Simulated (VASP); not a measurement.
# B2Ru (Pmmn) in VASP: a series of runs

The runs below take B2Ru through single point, with PBEsol.

All numbers are computed with VASP 6.6.1; they aren't measurements. Logs are shortened: lines on timing, memory, paths and dates and some standing lists are left out, and cuts for length are marked.

## Step 1: The cell of the first run

The structure is orthorhombic, space group Pmmn (No. 59). Conventional cell: a = 2.807 Å, b = 4.550 Å, c = 3.962 Å, α = 90.00°, β = 90.00°, γ = 90.00°. Within 2.3 Å of B (site symmetry m) lie 3 B at 1.74 to 1.86 Å and 4 Ru at 2.12 to 2.21 Å. Ru (site symmetry mm2) has 8 B at 2.12 to 2.21 Å within 2.8 Å.

## Step 2: Single point, PBEsol

Input file INCAR:

```
SYSTEM = B2Ru
ALGO = Normal
EDIFF = 1E-6
ENCUT = 520
GGA = PS
ISIF = 2
ISMEAR = 1
LASPH = .TRUE.
LCHARG = .FALSE.
LREAL = .FALSE.
LWAVE = .FALSE.
NBANDS = 29
NELM = 60
PREC = Accurate
SIGMA = 0.1
```

Input file KPOINTS:

```
k-points
0
G
  8 5 6
  0 0 0
```

Input file POSCAR:

```
B2Ru
1.0
    2.8065142015      0.0000000000      0.0000000000
    0.0000000000      4.5501774750      0.0000000000
    0.0000000000      0.0000000000      3.9624258098
B Ru
4 2
Direct
    0.0000000000      0.8090000000      0.3610000000
    0.0000000000      0.1910000000      0.3610000000
    0.5000000000      0.3090000000      0.6390000000
    0.5000000000      0.6910000000      0.6390000000
    0.0000000000      0.0000000000      0.8492000000
    0.5000000000      0.5000000000      0.1508000000
```

Potentials or basis: VASP PAW PBE potentials, release 64 (B, Ru_pv).

Launch:

```console
$ cat potpaw_PBE.64/B/POTCAR potpaw_PBE.64/Ru_pv/POTCAR > POTCAR
$ mpirun -np 1 vasp_std > vasp.out
```

OUTCAR:

```text
SYSTEM = B2Ru
   EDIFF = 1E-6
   ENCUT = 520
   GGA = PS
   ISIF = 2
   ISMEAR = 1
   LASPH = .TRUE.
   LREAL = .FALSE.
   NELM = 60
   PREC = Accurate

 ion  position               nearest neighbor table
   1  0.000  0.809  0.361-   2 1.74   4 1.86   4 1.86   5 2.12   6 2.15   6 2.15   5 2.21
   2  0.000  0.191  0.361-   1 1.74   3 1.86   3 1.86   5 2.12   6 2.15   6 2.15   5 2.21
   3  0.500  0.309  0.639-   4 1.74   2 1.86   2 1.86   6 2.12   5 2.15   5 2.15   6 2.21
   4  0.500  0.691  0.639-   3 1.74   1 1.86   1 1.86   6 2.12   5 2.15   5 2.15   6 2.21
   5  0.000  0.000  0.849-   1 2.12   2 2.12   3 2.15   4 2.15   3 2.15   4 2.15   1 2.21   2 2.21
                             6 2.93   6 2.93   6 2.93   6 2.93
   6  0.500  0.500  0.151-   3 2.12   4 2.12   1 2.15   2 2.15   1 2.15   2 2.15   3 2.21   4 2.21
                             5 2.93   5 2.93   5 2.93   5 2.93

  LATTYP: Found a simple orthorhombic cell.
 ALAT       =     2.8065142015
 B/A-ratio  =     1.4118673647
 C/A-ratio  =     1.6212914485

  Lattice vectors:

 A1 = (  -2.8065142015,   0.0000000000,   0.0000000000)
 A2 = (   0.0000000000,   0.0000000000,   3.9624258098)
 A3 = (   0.0000000000,   4.5501774750,   0.0000000000)

Analysis of symmetry for initial positions (statically):
=====================================================================
 Subroutine PRICEL returns:
 Original cell was already a primitive cell.

 Routine SETGRP: Setting up the symmetry group for a
 simple orthorhombic supercell.

 Subroutine GETGRP returns: Found  8 space group operations
 (whereof  4 operations were pure point group operations)
 out of a pool of  8 trial point group operations.

The static configuration has the point symmetry C_2v.
 The point group associated with its full space group is D_2h.

Analysis of symmetry for dynamics (positions and initial velocities):
=====================================================================
 Subroutine PRICEL returns:
 Original cell was already a primitive cell.

 Routine SETGRP: Setting up the symmetry group for a
 simple orthorhombic supercell.

 Subroutine GETGRP returns: Found  8 space group operations
 (whereof  4 operations were pure point group operations)
 out of a pool of  8 trial point group operations.

The dynamic configuration has the point symmetry C_2v.
 The point group associated with its full space group is D_2h.

 Subroutine INISYM returns: Found  8 space group operations
 (whereof  4 operations are pure point group operations),
 and found     1 'primitive' translations

----------------------------------------------------------------------------------------

                                     Primitive cell

  volume of cell :      50.6007

  direct lattice vectors                    reciprocal lattice vectors
     2.806514202  0.000000000  0.000000000     0.356313893  0.000000000  0.000000000
     0.000000000  4.550177475  0.000000000     0.000000000  0.219771647  0.000000000
     0.000000000  0.000000000  3.962425810     0.000000000  0.000000000  0.252370656

  length of vectors
     2.806514202  4.550177475  3.962425810     0.356313893  0.219771647  0.252370656

  position of ions in fractional coordinates (direct lattice)
     0.000000000  0.809000000  0.361000000
     0.000000000  0.191000000  0.361000000
     0.500000000  0.309000000  0.639000000
     0.500000000  0.691000000  0.639000000
     0.000000000  0.000000000  0.849200000
     0.500000000  0.500000000  0.150800000

  ion indices of the primitive-cell ions
   primitive index   ion index
                 1           1
                 2           2
                 3           3
                 4           4
                 5           5
                 6           6

----------------------------------------------------------------------------------------

 KPOINTS: k-points

Automatic generation of k-mesh.
 Grid dimensions read from file:
 generate k-points for:    8    5    6

 Generating k-lattice:

  Cartesian coordinates                     Fractional coordinates (reciprocal lattice)
     0.044539237  0.000000000  0.000000000     0.125000000  0.000000000  0.000000000
     0.000000000  0.043954329  0.000000000     0.000000000  0.200000000  0.000000000
     0.000000000  0.000000000  0.042061776     0.000000000  0.000000000  0.166666667

  Length of vectors
     0.044539237  0.043954329  0.042061776

  Shift w.r.t. Gamma in fractional coordinates (k-lattice)
     0.000000000  0.000000000  0.000000000

 Subroutine IBZKPT returns following result:
 ===========================================

 Found     60 irreducible k-points:

 Following reciprocal coordinates:
            Coordinates               Weight
  0.000000  0.000000  0.000000      1.000000
  0.125000  0.000000  0.000000      2.000000
  0.250000  0.000000  0.000000      2.000000
  0.375000  0.000000  0.000000      2.000000
  0.500000  0.000000  0.000000      1.000000
[... 42 lines left out ...]
     AMIX     =   0.40;   BMIX     =  1.00
     AMIX_MAG =   1.60;   BMIX_MAG =  1.00
  volume/ion in A,a.u.               =       8.43        56.91
  Fermi-wavevector in a.u.,A,eV,Ry     =   1.513710  2.860497 31.175260  2.291317
  Thomas-Fermi vector in A             =   2.623464
   LORBIT       =      0    0 simple, 1 ext, 2 COOP (PROOUT), +10 PAW based schemes
   GGA     = PS    functional components
   LHFCALC =     F    Hartree Fock is set to
   AEXX    =    0.0000 exact exchange contribution
   IVDW    =     0    specifies the selected vdW correction
   LEPSILON=     F    determine dielectric tensor
   LRPA    =     F    only Hartree local field effects (RPA)
 non-spin polarized calculation
 Methfessel and Paxton  Order N= 1 SIGMA  =   0.10
  energy-cutoff  :      520.00
  volume of cell :       50.60
 maximum number of plane-waves:      1390
 NGX is ok and might be reduce to    24
   NGX = 11   NGY = 17   NGZ = 15

 number of electron      39.9999996 magnetization

 Free energy of the ion-electron system (eV)
  ---------------------------------------------------
  ext. energy  EPLUGINS =         0.00000000
  ---------------------------------------------------
  free energy    TOTEN  =       -50.26664701 eV

  energy without entropy =      -50.26605318  energy(sigma->0) =      -50.26644907

 E-fermi :  11.4499     XC(G=0): -13.5720

 val. band max:       11.4352939914   @ k =   0.5000   0.2000   0.1667
 cond. band min:      11.4639094153   @ k =   0.1250   0.0000   0.3333
 fundamental gap:      0.0286154239
 Fermi energy:        11.4498837894

 k-point     1 :       0.0000    0.0000    0.0000
  band No.  band energies     occupation
      1     -32.5680      2.00000
      2     -32.5190      2.00000
      3     -32.3449      2.00000
      4     -32.0479      2.00000
      5     -31.9862      2.00000
      6     -31.9041      2.00000
[... 21 lines left out ...]
     28      19.0843      0.00000
     29      19.4167      0.00000

 k-point     2 :       0.1250    0.0000    0.0000
  band No.  band energies     occupation
      1     -32.5607      2.00000
      2     -32.5161      2.00000
      3     -32.3272      2.00000
      4     -32.0525      2.00000
      5     -32.0396      2.00000
      6     -31.9651      2.00000
[... 21 lines left out ...]
     28      19.5854      0.00000
     29      19.7624      0.00000

 k-point     3 :       0.2500    0.0000    0.0000
  band No.  band energies     occupation
      1     -32.5430      2.00000
      2     -32.5111      2.00000
      3     -32.2793      2.00000
      4     -32.1646      2.00000
      5     -32.1108      2.00000
      6     -32.0686      2.00000
[... 21 lines left out ...]
     28      19.1905      0.00000
     29      20.8767      0.00000

 k-point     4 :       0.3750    0.0000    0.0000
  band No.  band energies     occupation
      1     -32.5259      2.00000
      2     -32.5119      2.00000
      3     -32.2802      2.00000
      4     -32.2548      2.00000
      5     -32.2152      2.00000
      6     -32.1009      2.00000
[... 597 lines left out ...]
     28      19.7348      0.00000
     29      20.1146      0.00000

 k-point    23 :       0.2500    0.2000    0.1667
  band No.  band energies     occupation
      1     -32.5429      2.00000
      2     -32.5205      2.00000
      3     -32.2741      2.00000
      4     -32.1467      2.00000
      5     -32.1405      2.00000
      6     -32.0578      2.00000
[... 21 lines left out ...]
     28      19.9046      0.00000
     29      20.3541      0.00000

 k-point    24 :       0.3750    0.2000    0.1667
  band No.  band energies     occupation
      1     -32.5249      2.00000
      2     -32.5133      2.00000
      3     -32.3129      2.00000
      4     -32.2773      2.00000
      5     -32.1710      2.00000
      6     -32.0936      2.00000
[... 21 lines left out ...]
     28      19.1829      0.00000
     29      19.7648      0.00000

 [... further k-points ...]
[... 5 lines left out ...]
  --------------------------------------------------------------------------------------
  -------------------------------------------------------------------------------------
  Total        3.6632330      5.9151889      6.3607906      0.0000000      0.0000000      0.0000000
  in kB      115.9894249    187.2934020    201.4025478      0.0000000      0.0000000      0.0000000
  external PRESSURE =     168.2284582 kB  Pullay stress =       0.0000000 kB

 VOLUME and BASIS-vectors are now :
 -----------------------------------------------------------------------------
  energy-cutoff  :      520.00
  volume of cell :       50.60
      direct lattice vectors                 reciprocal lattice vectors
     2.806514202  0.000000000  0.000000000     0.356313893  0.000000000  0.000000000
     0.000000000  4.550177475  0.000000000     0.000000000  0.219771647  0.000000000
     0.000000000  0.000000000  3.962425810     0.000000000  0.000000000  0.252370656

 POSITION                                       TOTAL-FORCE (eV/Angst)
 -----------------------------------------------------------------------------------
      0.00000      3.68109      1.43044         0.000000     -0.581498      0.094730
      0.00000      0.86908      1.43044         0.000000      0.581498      0.094730
      1.40326      1.40600      2.53199         0.000000     -0.581498     -0.094730
      1.40326      3.14417      2.53199        -0.000000      0.581498     -0.094730
      0.00000      0.00000      3.36489         0.000000      0.000000      0.204176
      1.40326      2.27509      0.59753         0.000000      0.000000     -0.204176
 -----------------------------------------------------------------------------------
    total drift:                                0.000000      0.000000      0.000000

  FREE ENERGIE OF THE ION-ELECTRON SYSTEM (eV)
  ---------------------------------------------------
  free  energy   TOTEN  =       -50.2666470088 eV

  energy  without entropy=      -50.2660531811  energy(sigma->0) =      -50.26644907
```

Run time: 2.4 min. Hardware: 1 thread of AMD EPYC 7R13, shared host; peak memory 0.18 GiB.

What came out:

* Free energy: -50.2666 eV
* Pressure: 16.8 GPa
* Largest force: 0.589 eV/Å
* Band gap on the k mesh: zero (band 20 reaches 12.38 eV, above the bottom of band 21 at 10.61 eV)

Forces on the atoms (eV/Å):
```
B    0.000 -0.581  0.095
B    0.000  0.581  0.095
B    0.000 -0.581 -0.095
B    0.000  0.581 -0.095
Ru   0.000  0.000  0.204
Ru   0.000  0.000 -0.204
```

Stress tensor (GPa, compression positive):
```
11.60  0.00  0.00
 0.00 18.73  0.00
 0.00  0.00 20.14
```

Caveat: the PAW data sets were made with another functional, which shifts forces and pressure a little.

## Step 3: Single point, PBEsol

This run uses another cell than the first one, of 8.79 Å³/atom, 1.043 times its volume.

Input file INCAR:

```
SYSTEM = B2Ru
PREC     = Accurate       ! precision mode
ENCUT    = 520            ! plane-wave cutoff, eV
EDIFF    = 1E-7           ! SCF threshold, eV
ISMEAR   = 1              ! smearing method
SIGMA    = 0.1            ! smearing width, eV
LREAL    = .FALSE.        ! projectors in reciprocal space
LASPH    = .TRUE.         ! aspherical terms in the spheres
NELM     = 60             ! most SCF steps
ALGO     = Normal         ! electronic algorithm
ISIF     = 2              ! what is computed and relaxed
LWAVE    = .FALSE.        ! write WAVECAR
LCHARG   = .FALSE.        ! write CHGCAR
GGA      = PS             ! functional
NBANDS   = 29             ! bands
```

Input file KPOINTS:

```
regular mesh
0
G
  8 5 6
  0 0 0
```

POSCAR: that of step 2 with these lines changed.

```diff
@@ -2,5 +2,5 @@
 1.0
-    2.8065142015      0.0000000000      0.0000000000
-    0.0000000000      4.5501774750      0.0000000000
-    0.0000000000      0.0000000000      3.9624258098
+    2.8457712327      0.0000000000      0.0000000000
+    0.0000000000      4.6138245640      0.0000000000
+    0.0000000000      0.0000000000      4.0178515310
 B Ru
```

Potentials or basis: VASP PAW PBE potentials, release 64 (B, Ru_pv).

Launch:

```console
$ cat potpaw_PBE.64/B/POTCAR potpaw_PBE.64/Ru_pv/POTCAR > POTCAR
$ mpirun -np 1 vasp_std > vasp.out
```

Run time: 3.1 min. Hardware: 1 thread of AMD EPYC 7R13, shared host; peak memory 0.19 GiB.

The run converged. Its results:

```yaml
Free_energy: -50.3904 eV
Pressure: 1.9 GPa
Largest_force: 0.548 eV/Å
Band_gap_on_the_k_mesh: zero (band 20 reaches 11.67 eV, above the bottom of band 21 at 10.02 eV)
```

Forces on the atoms (eV/Å):
```
B    0.000 -0.540  0.096
B    0.000  0.540  0.096
B    0.000 -0.540 -0.096
B    0.000  0.540 -0.096
Ru   0.000  0.000 -0.144
Ru   0.000  0.000  0.144
```

Stress tensor (GPa, compression positive):
```
-0.82  0.00  0.00
 0.00  3.74  0.00
 0.00  0.00  2.67
```

Levels at points of the mesh, in eV from the Fermi level:
```tsv
k point	band 17	band 18	band 19	band 20	band 21	band 22	band 23	band 24
(0.00, 0.00, 0.00)	-3.14	-2.30	-1.83	-1.15	-0.06	1.78	3.90	4.42
(0.50, 0.00, 0.00)	-2.32	-2.32	0.58	0.58	1.70	1.70	1.76	1.76
(0.00, 0.00, 0.50)	-2.58	-2.41	-1.97	-1.95	-0.79	0.79	2.93	4.26
(0.50, 0.00, 0.50)	-3.13	-3.13	-0.26	-0.26	-0.20	-0.20	1.14	1.14
```

Caveat: the PAW data sets were made with another functional, which shifts forces and pressure a little.

## Step 4: Single point, PBEsol

This run uses another cell than the first one, of 9.15 Å³/atom, 1.085 times its volume.

Input file INCAR:

```
SYSTEM = B2Ru
PREC = Accurate ; ENCUT = 520
EDIFF = 1E-6 ; ISMEAR = 1
SIGMA = 0.1 ; LREAL = .False.
LASPH = .True. ; NELM = 80
ALGO = Normal ; ISIF = 2
LWAVE = .False. ; LCHARG = .False.
GGA = PS ; NBANDS = 29
```

Input file KPOINTS:

```
regular mesh
0
Gamma
  8 5 6
  0 0 0
```

POSCAR: that of step 3 with these lines changed.

```diff
@@ -2,5 +2,5 @@
 1.0
-    2.8457712327      0.0000000000      0.0000000000
-    0.0000000000      4.6138245640      0.0000000000
-    0.0000000000      0.0000000000      4.0178515310
+    2.8839740629      0.0000000000      0.0000000000
+    0.0000000000      4.6757624859      0.0000000000
+    0.0000000000      0.0000000000      4.0717888602
 B Ru
```

Launch:

```console
$ cat potpaw_PBE.64/B/POTCAR potpaw_PBE.64/Ru_pv/POTCAR > POTCAR
$ mpirun -np 1 vasp_std > vasp.out
```

It took 3.1 min on 1 thread of AMD EPYC 7R13, shared host; peak memory 0.19 GiB.

The run converged. Its results:

| Item | Value |
| --- | --- |
| Free energy | -50.3328 eV |
| Pressure | -10.3 GPa |
| Largest force | 0.508 eV/Å |
| Band gap on the k mesh | zero (band 20 reaches 11.02 eV, above the bottom of band 21 at 9.48 eV) |

Forces in eV/Å, atoms in the order of the input:
```
B    0.000 -0.498  0.101
B    0.000  0.498  0.101
B    0.000 -0.498 -0.101
B    0.000  0.498 -0.101
Ru   0.000  0.000 -0.447
Ru   0.000  0.000  0.447
```

Stress tensor (GPa, compression positive):
```
-10.84   0.00   0.00
  0.00  -8.44   0.00
  0.00   0.00 -11.49
```

Levels at points of the mesh, in eV from the Fermi level:
| k point | band 17 | band 18 | band 19 | band 20 | band 21 | band 22 | band 23 | band 24 |
| --- | --- | --- | --- | --- | --- | --- | --- | --- |
| (0.00, 0.00, 0.00) | -3.02 | -2.19 | -1.75 | -1.11 | -0.03 | 1.66 | 3.72 | 4.18 |
| (0.50, 0.00, 0.00) | -2.24 | -2.24 | 0.53 | 0.53 | 1.59 | 1.59 | 1.64 | 1.64 |
| (0.00, 0.00, 0.50) | -2.52 | -2.29 | -1.88 | -1.85 | -0.74 | 0.77 | 2.80 | 4.12 |
| (0.50, 0.00, 0.50) | -2.98 | -2.98 | -0.24 | -0.24 | -0.19 | -0.19 | 1.05 | 1.05 |

Caveat: the PAW data sets were made with another functional, which shifts forces and pressure a little.

## Step 5: Single point, PBEsol

This run uses another cell than the first one, of 9.51 Å³/atom, 1.128 times its volume.

Input file INCAR:

```
SYSTEM = B2Ru
PREC = Accurate
ENCUT = 520
EDIFF = 1E-6
ISMEAR = 1
SIGMA = 0.1
LREAL = .FALSE.
LASPH = .TRUE.
NELM = 80
ALGO = Normal
ISIF = 2
LWAVE = .FALSE.
LCHARG = .TRUE.
GGA = PS
LELF = .TRUE.
LVHAR = .TRUE.
NBANDS = 29
```

Input file KPOINTS:

```
regular mesh
0
G
  8 5 6
  0 0 0
```

POSCAR: that of step 4 with these lines changed.

```diff
@@ -2,5 +2,5 @@
 1.0
-    2.8839740629      0.0000000000      0.0000000000
-    0.0000000000      4.6757624859      0.0000000000
-    0.0000000000      0.0000000000      4.0717888602
+    2.9211907362      0.0000000000      0.0000000000
+    0.0000000000      4.7361015602      0.0000000000
+    0.0000000000      0.0000000000      4.1243338667
 B Ru
```

Launch:

```console
$ cat potpaw_PBE.64/B/POTCAR potpaw_PBE.64/Ru_pv/POTCAR > POTCAR
$ mpirun -np 1 vasp_std > vasp.out
```

Wall time 3.1 min (1 thread of AMD EPYC 7R13, shared host); peak memory 0.19 GiB.

The run converged. Its results:

* Free energy: -50.1282 eV
* Pressure: -20.1 GPa
* Largest force: 0.710 eV/Å
* Band gap on the k mesh: zero (band 20 reaches 10.41 eV, above the bottom of band 21 at 8.97 eV)

Forces in eV/Å, atoms in the order of the input:
```
B    0.000 -0.458  0.110
B    0.000  0.458  0.110
B    0.000 -0.458 -0.110
B    0.000  0.458 -0.110
Ru   0.000  0.000 -0.710
Ru   0.000  0.000  0.710
```

Stress tensor (GPa, compression positive):
```
-18.94   0.00   0.00
  0.00 -18.35   0.00
  0.00   0.00 -22.95
```

Levels at points of the mesh, in eV from the Fermi level:
```tsv
k point	band 17	band 18	band 19	band 20	band 21	band 22	band 23	band 24
(0.00, 0.00, 0.00)	-2.90	-2.08	-1.67	-1.06	0.00	1.55	3.55	3.94
(0.50, 0.00, 0.00)	-2.16	-2.16	0.48	0.48	1.50	1.50	1.52	1.52
(0.00, 0.00, 0.50)	-2.45	-2.18	-1.80	-1.77	-0.70	0.74	2.68	3.99
(0.50, 0.00, 0.50)	-2.85	-2.85	-0.21	-0.21	-0.19	-0.19	0.98	0.98
```

Caveat: the PAW data sets were made with another functional, which shifts forces and pressure a little.

## Step 6: Overview

| cell | gap on the mesh (eV) | pressure (GPa) | largest force (eV/Å) |
| --- | --- | --- | --- |
| a = 2.807, b = 4.550, c = 3.962 Å, 6 atoms | none | 16.8 | 0.59 |
| a = 2.846, b = 4.614, c = 4.018 Å, 6 atoms | none | 1.9 | 0.55 |
| a = 2.884, b = 4.676, c = 4.072 Å, 6 atoms | none | -10.3 | 0.51 |
| a = 2.921, b = 4.736, c = 4.124 Å, 6 atoms | none | -20.1 | 0.71 |

Alike in all rows: task single point; level PBEsol; potentials or basis VASP PAW PBE potentials, release 64 (B, Ru_pv); no spin polarisation; k mesh 8 × 5 × 6; cutoff (eV) 520; smearing methfessel-paxton 0.1 eV.

Caveats: the PAW data sets were made with another functional, which shifts forces and pressure a little.

Total energies depend on the potentials used, so only differences within one code and one set of settings carry meaning.
